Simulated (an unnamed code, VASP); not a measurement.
# YbB6: VASP beside the unnamed code, part 2 of 3

Aim: how closely do two programs agree when they are given the same cell, functional and k mesh?

VASP 6.6.1 and the unnamed code.

So far: Starting point; the unnamed code: band structure, PBEsol.

## 3. VASP: band structure, PBEsol

Level of this step: PBEsol, spin-polarised from a ferromagnetic start; plane waves and PAW (Yb, B) (VASP).

The same cell, functional, mesh and smearing now go to VASP, with its own data sets and cutoff.

Lines of VASP's logs that name or quote its potential files are left out.

File INCAR:

```
SYSTEM = YbB6
PREC = Accurate
ENCUT = 450
EDIFF = 1E-06
NELM = 150
ISMEAR = 0
SIGMA = 0.02
LREAL = .FALSE.
ALGO = Normal
GGA = PS
NBANDS = 43
ISPIN = 2
MAGMOM = 1 0 0 0 0 0 0
LASPH = .TRUE.
LMAXMIX = 6
AMIX = 0.2
BMIX = 1E-04
AMIX_MAG = 0.8
BMIX_MAG = 1E-04
LORBIT = 11
LWAVE = .FALSE.
LCHARG = .FALSE.
KPAR = 8
```

File POSCAR:

```
YbB6
1.0
    4.1283710000      0.0000000000      0.0000000000
    0.0000000000      4.1283710000      0.0000000000
    0.0000000000      0.0000000000      4.1283710000
Yb B
1 6
Direct
    0.0000000000      0.0000000000      0.0000000000
    0.7985550000      0.5000000000      0.5000000000
    0.2014450000      0.5000000000      0.5000000000
    0.5000000000      0.5000000000      0.7985550000
    0.5000000000      0.5000000000      0.2014450000
    0.5000000000      0.2014450000      0.5000000000
    0.5000000000      0.7985550000      0.5000000000
```

File KPOINTS:

```
Automatic mesh
0
Gamma
4 4 4
0 0 0
```

File KPOINTS_OPT:

```
Line mode
12
Line-mode
Reciprocal
  0.00000000   0.00000000   0.00000000 GAMMA
  0.00000000   0.50000000   0.00000000 X

  0.00000000   0.50000000   0.00000000 X
  0.50000000   0.50000000   0.00000000 M

  0.50000000   0.50000000   0.00000000 M
  0.00000000   0.00000000   0.00000000 GAMMA

  0.00000000   0.00000000   0.00000000 GAMMA
  0.50000000   0.50000000   0.50000000 R

  0.50000000   0.50000000   0.50000000 R
  0.00000000   0.50000000   0.00000000 X

  0.50000000   0.50000000   0.00000000 M
  0.50000000   0.50000000   0.50000000 R
```

PAW data sets: Yb and B (PBE family, release 64).

Launch:

```bash
$ mpirun -np 8 vasp_std
```

Numbers of over 12 decimals in the logs are rounded to 6 here.

The program printed:

```text
[banner, memory and clock lines left out]
running    8 mpi-ranks, on    1 nodes
 distrk:  each k-point on    1 cores,    8 groups
 distr:  one band on    1 cores,    1 groups

 POSCAR found type information on POSCAR YbB
 POSCAR found :  2 types and       7 ions
|                                                                             |
|           W    W    AA    RRRRR   N    N  II  N    N   GGGG   !!!           |
|           W    W   A  A   R    R  NN   N  II  NN   N  G    G  !!!           |
|           W    W  A    A  R    R  N N  N  II  N N  N  G       !!!           |
|           W WW W  AAAAAA  RRRRR   N  N N  II  N  N N  G  GGG   !            |
|           WW  WW  A    A  R   R   N   NN  II  N   NN  G    G                |
|           W    W  A    A  R    R  N    N  II  N    N   GGGG   !!!           |
|                                                                             |
|     For optimal performance we recommend to set                             |
|       NCORE = 2 up to number-of-cores-per-socket                            |
|     NCORE specifies how many cores store one orbital (NPAR=cpu/NCORE).      |
|     This setting can greatly improve the performance of VASP for DFT.       |
|     The default, NCORE=1 might be grossly inefficient on modern             |
|     multi-core architectures or massively parallel machines. Do your        |
|     Unfortunately you need to use the default for GW and RPA                |
|     calculations (for HF NCORE is supported but not extensively tested      |
|     yet).                                                                   |
|                                                                             |

|                                                                             |
|               ----> ADVICE to this user running VASP <----                  |
|                                                                             |
|     You enforced a specific xc type in the INCAR file but a different       |
|     [... a line on the potential file left out ...]
|     I HOPE YOU KNOW WHAT YOU ARE DOING!                                     |
|                                                                             |

 LDA part: xc-table for (Slater+PW92), standard interpolation
 POSCAR, INCAR and KPOINTS ok, starting setup
 FFT: planning ... GRIDC
 FFT: planning ... GRID_SOFT
 FFT: planning ... GRID
 WAVECAR not read
 entering main loop
       N       E                     dE             d eps       ncg     rms          rms(c)
DAV:   1     0.217110861857E+03    0.21711E+03   -0.13060E+04  2762   0.482E+03
DAV:   2    -0.268193101961E+02   -0.24393E+03   -0.22239E+03  2631   0.717E+02
DAV:   3    -0.525190953411E+02   -0.25700E+02   -0.24476E+02  2459   0.107E+02
DAV:   4    -0.557631333190E+02   -0.32440E+01   -0.31463E+01  3104   0.272E+01
DAV:   5    -0.566320367531E+02   -0.86890E+00   -0.81404E+00  3072   0.934E+00    0.323E+01
DAV:   6    -0.609935127563E+02   -0.43615E+01   -0.83488E+01  2200   0.282E+02    0.283E+02
DAV:   7    -0.603774844247E+02    0.61603E+00   -0.44598E+00  2197   0.131E+01    0.273E+02
DAV:   8    -0.581197434116E+02    0.22577E+01   -0.65996E-01  2797   0.126E+01    0.203E+02
DAV:   9    -0.506103736356E+02    0.75094E+01   -0.10422E+01  2673   0.856E+01    0.441E+01
DAV:  10    -0.490891415737E+02    0.15212E+01   -0.86619E+00  3130   0.109E+02    0.273E+01
DAV:  11    -0.491143380308E+02   -0.25196E-01   -0.49308E-01  2578   0.420E+00    0.252E+01
DAV:  12    -0.490425277101E+02    0.71810E-01   -0.42902E-02  2810   0.277E+00    0.192E+01
DAV:  13    -0.489158012988E+02    0.12673E+00   -0.34460E-01  2634   0.113E+01    0.143E+01
DAV:  14    -0.489289035958E+02   -0.13102E-01   -0.41864E-02  2829   0.234E+00    0.165E+01
[...]
DAV:  22    -0.488996449510E+02   -0.32210E-03   -0.12738E-03  3079   0.734E-01    0.626E-01
DAV:  23    -0.488997168359E+02   -0.71885E-04   -0.17808E-04  3120   0.871E-02    0.525E-01
DAV:  24    -0.488993917644E+02    0.32507E-03   -0.58169E-04  2201   0.632E-01    0.110E+00
DAV:  25    -0.488993949535E+02   -0.31891E-05   -0.16623E-04  2951   0.290E-01    0.131E+00
DAV:  26    -0.488993902523E+02    0.47012E-05   -0.23284E-05  2700   0.544E-02    0.911E-01
DAV:  27    -0.488993725777E+02    0.17675E-04   -0.10141E-05  2323   0.826E-02    0.307E-01
DAV:  28    -0.488993669456E+02    0.56321E-05   -0.74813E-06  2740   0.643E-02    0.356E-02
DAV:  29    -0.488993670409E+02   -0.95351E-07   -0.14235E-06  1646   0.301E-02
   1 F= -.48899367E+02 E0= -.48899367E+02  d E =-.654704E-12  mag=    -0.0002
 Start KPOINTS_OPT (optional k-point list driver)
k-point batch [1-10\72]
       N       E                     dE             ncg
DAV:   1     0.968477088349E+03   -0.26322E+04     2754
DAV:   2    -0.142121934279E+04   -0.23897E+04     2714
DAV:   3    -0.169360916160E+04   -0.27239E+03     2451
DAV:   4    -0.173247790923E+04   -0.38869E+02     3184
DAV:   5    -0.174339468175E+04   -0.10917E+02     3024
DAV:   6    -0.174385735547E+04   -0.46267E+00     2720
DAV:   7    -0.174388626019E+04   -0.28905E-01     2904
DAV:   8    -0.174388666211E+04   -0.40193E-03     2672
DAV:   9    -0.174388668563E+04   -0.23515E-04     2880
DAV:  10    -0.174388668590E+04   -0.27156E-06     1656
[...]
k-point batch [71-72\72]
       N       E                     dE             ncg
DAV:   1     0.113514093839E+05   -0.28181E+04      536
DAV:   2     0.108306961273E+05   -0.52071E+03      544
DAV:   3     0.107668949569E+05   -0.63801E+02      501
DAV:   4     0.107578403605E+05   -0.90546E+01      632
DAV:   5     0.107565284652E+05   -0.13119E+01      592
DAV:   6     0.107564019312E+05   -0.12653E+00      576
DAV:   7     0.107563980518E+05   -0.38794E-02      552
DAV:   8     0.107563979315E+05   -0.12029E-03      544
DAV:   9     0.107563979294E+05   -0.21407E-05      504
DAV:  10     0.107563979293E+05   -0.75845E-07      352
```

OUTCAR, selected parts (step 3):

```text
ion  position               nearest neighbor table
   1  0.000  0.000  0.000-
   2  0.799  0.500  0.500-   3 1.66   4 1.74   5 1.74   6 1.74   7 1.74
   3  0.201  0.500  0.500-   2 1.66   4 1.74   5 1.74   6 1.74   7 1.74
   4  0.500  0.500  0.799-   5 1.66   3 1.74   2 1.74   6 1.74   7 1.74
   5  0.500  0.500  0.201-   4 1.66   3 1.74   2 1.74   6 1.74   7 1.74
   6  0.500  0.201  0.500-   7 1.66   3 1.74   4 1.74   5 1.74   2 1.74
   7  0.500  0.799  0.500-   6 1.66   3 1.74   4 1.74   5 1.74   2 1.74

  LATTYP: Found a simple cubic cell.
 ALAT       =     4.1283710000

 Subroutine GETGRP returns: Found 48 space group operations
 (whereof 48 operations were pure point group operations)

The static configuration has the point symmetry O_h .

 Found     10 irreducible k-points:

   k-points           NKPTS =     10   k-points in BZ     NKDIM =     10   number of bands    NBANDS=     43

   dimension x,y,z NGX =    30 NGY =   30 NGZ =   30
   dimension x,y,z NGXF=    60 NGYF=   60 NGZF=   60

   ENCUT  =  450.0 eV  33.07 Ry    5.75 a.u.   7.14  7.14  7.14*2*pi/ulx,y,z

   NELECT =      42.0000    total number of electrons

 k-points in reciprocal lattice and weights: Automatic mesh
   0.00000000  0.00000000  0.00000000       0.016
   0.25000000  0.00000000  0.00000000       0.094
   0.50000000  0.00000000  0.00000000       0.047
   0.25000000  0.25000000  0.00000000       0.188
   0.50000000  0.25000000  0.00000000       0.188
   0.50000000  0.50000000  0.00000000       0.047
   0.25000000  0.25000000  0.25000000       0.125
   0.50000000  0.25000000  0.25000000       0.188
   0.50000000  0.50000000  0.25000000       0.094
   0.50000000  0.50000000  0.50000000       0.016

 average (electrostatic) potential at core
       1 -32.1166       2 -27.2477       3 -27.2477       4 -27.2477       5 -27.2477
       6 -27.2477       7 -27.2477

 E-fermi :   4.6526

 spin component 1
 k-point     1 :       0.0000    0.0000    0.0000
  band No.  band energies     occupation
    ...
     17       4.2853      1.00000
     18       4.4035      1.00000
     19       4.4636      1.00000
     20       4.4636      1.00000
     21       4.4636      1.00000
     22       7.0285      0.00000
     23       7.0285      0.00000
     24       7.0285      0.00000
     25       7.7206      0.00000
     26       7.7206      0.00000
    ...

 k-point     2 :       0.2500    0.0000    0.0000
  band No.  band energies     occupation
    ...
     17       4.4068      1.00000
     18       4.4325      1.00000
     19       4.5035      1.00000
     20       4.5035      1.00000
     21       4.5607      1.00000
     22       4.9742      0.00000
     23       7.7930      0.00000
     24       7.7930      0.00000
     25       7.9254      0.00000
     26       8.6757      0.00000
    ...

 k-point     3 :       0.5000    0.0000    0.0000
  band No.  band energies     occupation
    ...
     17       4.4334      1.00000
     18       4.4334      1.00000
     19       4.4822      1.00000
     20       4.5166      1.00000
     21       4.5166      1.00000
     22       4.7836      0.00000
     23       7.4254      0.00000
     24       7.4731      0.00000
     25       7.4731      0.00000
     26       8.6249      0.00000
    ...

 k-point     4 :       0.2500    0.2500    0.0000
  band No.  band energies     occupation
    ...
     17       4.4389      1.00000
     18       4.4440      1.00000
     19       4.4447      1.00000
     20       4.4749      1.00000
     21       4.5392      1.00000
     22       6.0759      0.00000
     23       6.3606      0.00000
     24       8.4413      0.00000
     25       8.8823      0.00000
     26       9.5885      0.00000
    ...

 k-point     5 :       0.5000    0.2500    0.0000
  band No.  band energies     occupation
    ...
     17       4.4342      1.00000
     18       4.4484      1.00000
     19       4.4701      1.00000
     20       4.4747      1.00000
     21       4.4876      1.00000
     22       5.3723      0.00000
     23       7.3329      0.00000
     24       8.8728      0.00000
     25       9.5580      0.00000
     26       9.5787      0.00000
    ...

 k-point     6 :       0.5000    0.5000    0.0000
  band No.  band energies     occupation
    ...
     17       4.4321      1.00000
     18       4.4495      1.00000
     19       4.4509      1.00000
     20       4.4760      1.00000
     21       4.4760      1.00000
     22       7.2683      0.00000
     23       7.2683      0.00000
     24       8.8471      0.00000
     25       9.2272      0.00000
     26       9.3916      0.00000
    ...

  Total       -1.6466637     -1.6466637     -1.6466637      0.0000000      0.0000000      0.0000000
  in kB      -37.4955167    -37.4955167    -37.4955167      0.0000000      0.0000000      0.0000000
  external PRESSURE =     -37.4955167 kB  Pullay stress =       0.0000000 kB

  energy-cutoff  :      450.00
  volume of cell :       70.36
      direct lattice vectors                 reciprocal lattice vectors
     4.128371000  0.000000000  0.000000000     0.242226292  0.000000000  0.000000000
     0.000000000  4.128371000  0.000000000     0.000000000  0.242226292  0.000000000
     0.000000000  0.000000000  4.128371000     0.000000000  0.000000000  0.242226292

 POSITION                                       TOTAL-FORCE (eV/Angst)
 -----------------------------------------------------------------------------------
      0.00000      0.00000      0.00000         0.000000      0.000000      0.000000
      3.29673      2.06419      2.06419         0.272347      0.000000     -0.000000
      0.83164      2.06419      2.06419        -0.272347     -0.000000     -0.000000
      2.06419      2.06419      3.29673         0.000000      0.000000      0.272347
      2.06419      2.06419      0.83164        -0.000000     -0.000000     -0.272347
      2.06419      0.83164      2.06419        -0.000000     -0.272347      0.000000
      2.06419      3.29673      2.06419         0.000000      0.272347     -0.000000
 -----------------------------------------------------------------------------------
    total drift:                               -0.000000      0.000000     -0.000000

  FREE ENERGIE OF THE ION-ELECTRON SYSTEM (eV)
  ---------------------------------------------------
  free  energy   TOTEN  =       -48.8993670409 eV

  energy  without entropy=      -48.8993670409  energy(sigma->0) =      -48.89936704

 total charge
# of ion       s       p       d       f       tot
--------------------------------------------------
    1        2.067   5.976   0.314  13.631  21.988
    2        0.695   1.376   0.000   0.000   2.071
    3        0.695   1.376   0.000   0.000   2.071
    4        0.695   1.376   0.000   0.000   2.071
    5        0.695   1.376   0.000   0.000   2.071
    6        0.695   1.376   0.000   0.000   2.071
    7        0.695   1.376   0.000   0.000   2.071
--------------------------------------------------
tot          6.237  14.230   0.314  13.631  34.412

 magnetization (x)
# of ion       s       p       d       f       tot
--------------------------------------------------
    1        0.000   0.000   0.000  -0.000  -0.000
    2       -0.000   0.000   0.000   0.000   0.000
    3       -0.000   0.000   0.000   0.000   0.000
    4       -0.000   0.000   0.000   0.000   0.000
    5       -0.000   0.000   0.000   0.000   0.000
    6       -0.000   0.000   0.000   0.000   0.000
    7       -0.000   0.000   0.000   0.000   0.000
--------------------------------------------------
tot         -0.000   0.000   0.000  -0.000  -0.000

[... 6 further parts left out ...]
```

At this level the cell is under a tension of 3.7 GPa, so at these settings it is away from equilibrium.

## 4. Side by side

Known differences besides the PAW data sets themselves: the cutoff is 420 eV in the unnamed code and 450 eV in VASP; the unnamed code makes its cores anew for this functional, VASP keeps those of its PBE data sets. Total energies have different zeros and are not compared.

Compared:

| quantity | unnamed code | VASP | difference |
| --- | --- | --- | --- |
| pressure (GPa) | -3.36 | -3.75 | +0.39 |

Forces (eV/Å; atoms numbered as in POSCAR):

| atom | unnamed code x, y, z | VASP x, y, z |
| --- | --- | --- |
| Yb1 | 0.000, 0.000, 0.000 | 0.000, 0.000, 0.000 |
| B2 | 0.223, 0.000, 0.000 | 0.272, 0.000, 0.000 |
| B3 | -0.223, 0.000, 0.000 | -0.272, 0.000, 0.000 |
| B4 | 0.000, 0.000, 0.223 | 0.000, 0.000, 0.272 |
| B5 | 0.000, 0.000, -0.223 | 0.000, 0.000, -0.272 |
| B6 | 0.000, -0.223, 0.000 | 0.000, -0.272, 0.000 |
| B7 | 0.000, 0.223, 0.000 | 0.000, 0.272, 0.000 |

The forces differ by 26 meV/Å r.m.s., which is 18.0 % of the r.m.s. force of 0.15 eV/Å (both taken over all components). The unnamed code's pressure holds a Pulay correction of 0.26 GPa; VASP's holds none.

## 5. Further runs

The difference is large enough to ask for its cause, so further runs change the set-up of one program at a time, as the table lists.

| run | r.m.s. force difference (meV/Å) |
| --- | --- |
| as above | 26 |
| cores kept as stored, as VASP does, whose cores stay as stored | 24 |
| unnamed code's all-electron LAPW method | 26 |
| unnamed code's larger PAW set (cutoff 900 eV) | 23 |

Wall times of the further runs, in the table's order: the unnamed code 2.8 s, the unnamed code 32 s and the unnamed code 7.5 s, on 4 threads of Arm Neoverse V1, shared host.

## 6. VASP: band structure, r2SCAN

Levels along a path test the potential and the projectors away from the mesh points.

INCAR: that of step 3 with these lines changed.

```diff
@@ -9,3 +9,4 @@
 ALGO = Normal
-GGA = PS
+METAGGA = R2SCAN
+LASPH = .TRUE.
 NBANDS = 43
@@ -13,3 +14,2 @@
 MAGMOM = 1 0 0 0 0 0 0
-LASPH = .TRUE.
 LMAXMIX = 6
```

POSCAR is that of step 3.

KPOINTS is that of step 3.

KPOINTS_OPT is that of step 3.

Launch:

```bash
$ mpirun -np 8 vasp_std
```

The program printed:

```text
[banner, memory and clock lines left out]
running    8 mpi-ranks, on    1 nodes
[...]
[... a notice as in an earlier step ...]

 [... a notice as in an earlier step ...]

 LDA part: xc-table for (None), standard interpolation
 POSCAR, INCAR and KPOINTS ok, starting setup
[...]
entering main loop
       N       E                     dE             d eps       ncg     rms          rms(c)
DAV:   1     0.192641041249E+03    0.19264E+03   -0.13384E+04  2776   0.497E+03
DAV:   2    -0.633899923642E+02   -0.25603E+03   -0.23349E+03  2669   0.766E+02
DAV:   3    -0.903631549692E+02   -0.26973E+02   -0.25750E+02  2422   0.112E+02
DAV:   4    -0.938761691149E+02   -0.35130E+01   -0.34047E+01  3120   0.298E+01
[...]
DAV:  32    -0.830061437697E+02   -0.23023E-05   -0.42272E-07  1480   0.114E-02    0.400E-02
DAV:  33    -0.830061458169E+02   -0.20472E-05   -0.12777E-07  1002   0.569E-03    0.104E-02
DAV:  34    -0.830061462662E+02   -0.44922E-06   -0.91292E-08  1001   0.418E-03
   1 F= -.83006146E+02 E0= -.83006146E+02  d E =-.478983E-13  mag=     0.0000
 Start KPOINTS_OPT (optional k-point list driver)
k-point batch [1-10\72]
       N       E                     dE             ncg
DAV:   1     0.101832718977E+04   -0.25823E+04     2764
DAV:   2    -0.150878071267E+04   -0.25271E+04     2641
DAV:   3    -0.180541163693E+04   -0.29663E+03     2389
DAV:   4    -0.184522031351E+04   -0.39809E+02     3029
[...]
DAV:   9    -0.186137059623E+04   -0.46062E-04     2848
DAV:  10    -0.186137059762E+04   -0.13834E-05     1776
DAV:  11    -0.186137059774E+04   -0.12222E-06     1504
[...]
k-point batch [71-72\72]
       N       E                     dE             ncg
DAV:   1     0.113617695744E+05   -0.28077E+04      544
DAV:   2     0.108111494409E+05   -0.55062E+03      548
DAV:   3     0.107452897070E+05   -0.65860E+02      463
DAV:   4     0.107345648477E+05   -0.10725E+02      616
[...]
DAV:   8     0.107326281429E+05   -0.10257E-03      504
DAV:   9     0.107326281348E+05   -0.81570E-05      592
DAV:  10     0.107326281346E+05   -0.16706E-06      360
```

Parts of OUTCAR (step 6):

```text
  Total       -0.9477104     -0.9477104     -0.9477104      0.0000000     -0.0000000      0.0000000
  in kB      -21.5799324    -21.5799324    -21.5799324      0.0000000     -0.0000000      0.0000000
  external PRESSURE =     -21.5799324 kB  Pullay stress =       0.0000000 kB

 POSITION                                       TOTAL-FORCE (eV/Angst)
 -----------------------------------------------------------------------------------
      0.00000      0.00000      0.00000        -0.000000      0.000000      0.000000
      3.29673      2.06419      2.06419         0.224294      0.000000      0.000000
      0.83164      2.06419      2.06419        -0.224294     -0.000000      0.000000
      2.06419      2.06419      3.29673         0.000000     -0.000000      0.224294
      2.06419      2.06419      0.83164        -0.000000     -0.000000     -0.224294
      2.06419      0.83164      2.06419        -0.000000     -0.224294     -0.000000
      2.06419      3.29673      2.06419         0.000000      0.224294      0.000000
 -----------------------------------------------------------------------------------
    total drift:                               -0.000000      0.000000     -0.000000

  FREE ENERGIE OF THE ION-ELECTRON SYSTEM (eV)
  ---------------------------------------------------
  free  energy   TOTEN  =       -83.0061462662 eV

  energy  without entropy=      -83.0061462662  energy(sigma->0) =      -83.00614627

 magnetization (x)
# of ion       s       p       d       f       tot
--------------------------------------------------
    1        0.000  -0.000   0.000   0.000   0.000
    2       -0.000  -0.000   0.000   0.000  -0.000
    3       -0.000  -0.000   0.000   0.000  -0.000
    4       -0.000  -0.000   0.000   0.000  -0.000
    5       -0.000  -0.000   0.000   0.000  -0.000
    6       -0.000  -0.000   0.000   0.000  -0.000
    7       -0.000  -0.000   0.000   0.000  -0.000
--------------------------------------------------
tot         -0.000  -0.000   0.000   0.000  -0.000

[... 2 parts as in an earlier step ...]

[... 1 further part left out ...]
[key lines of the parts left out:]
E-fermi :   4.8589
```

At this level the cell is under a tension of 2.2 GPa, so at these settings it is away from equilibrium.

(Part 2 of 3 ends here.)

[Lines on the potential files, build, host, timing and source positions are cut from VASP's logs without a mark.]

[Logs are printed without paths, hosts, clocks, repeated set-up lines and the standing remarks that a program may print on its own settings, such as how far it seeks lower states.]

[Hosts, paths, dates, database ids (printed as entryN), source tags and the programs' standing remarks are cut or masked in the printed files.]
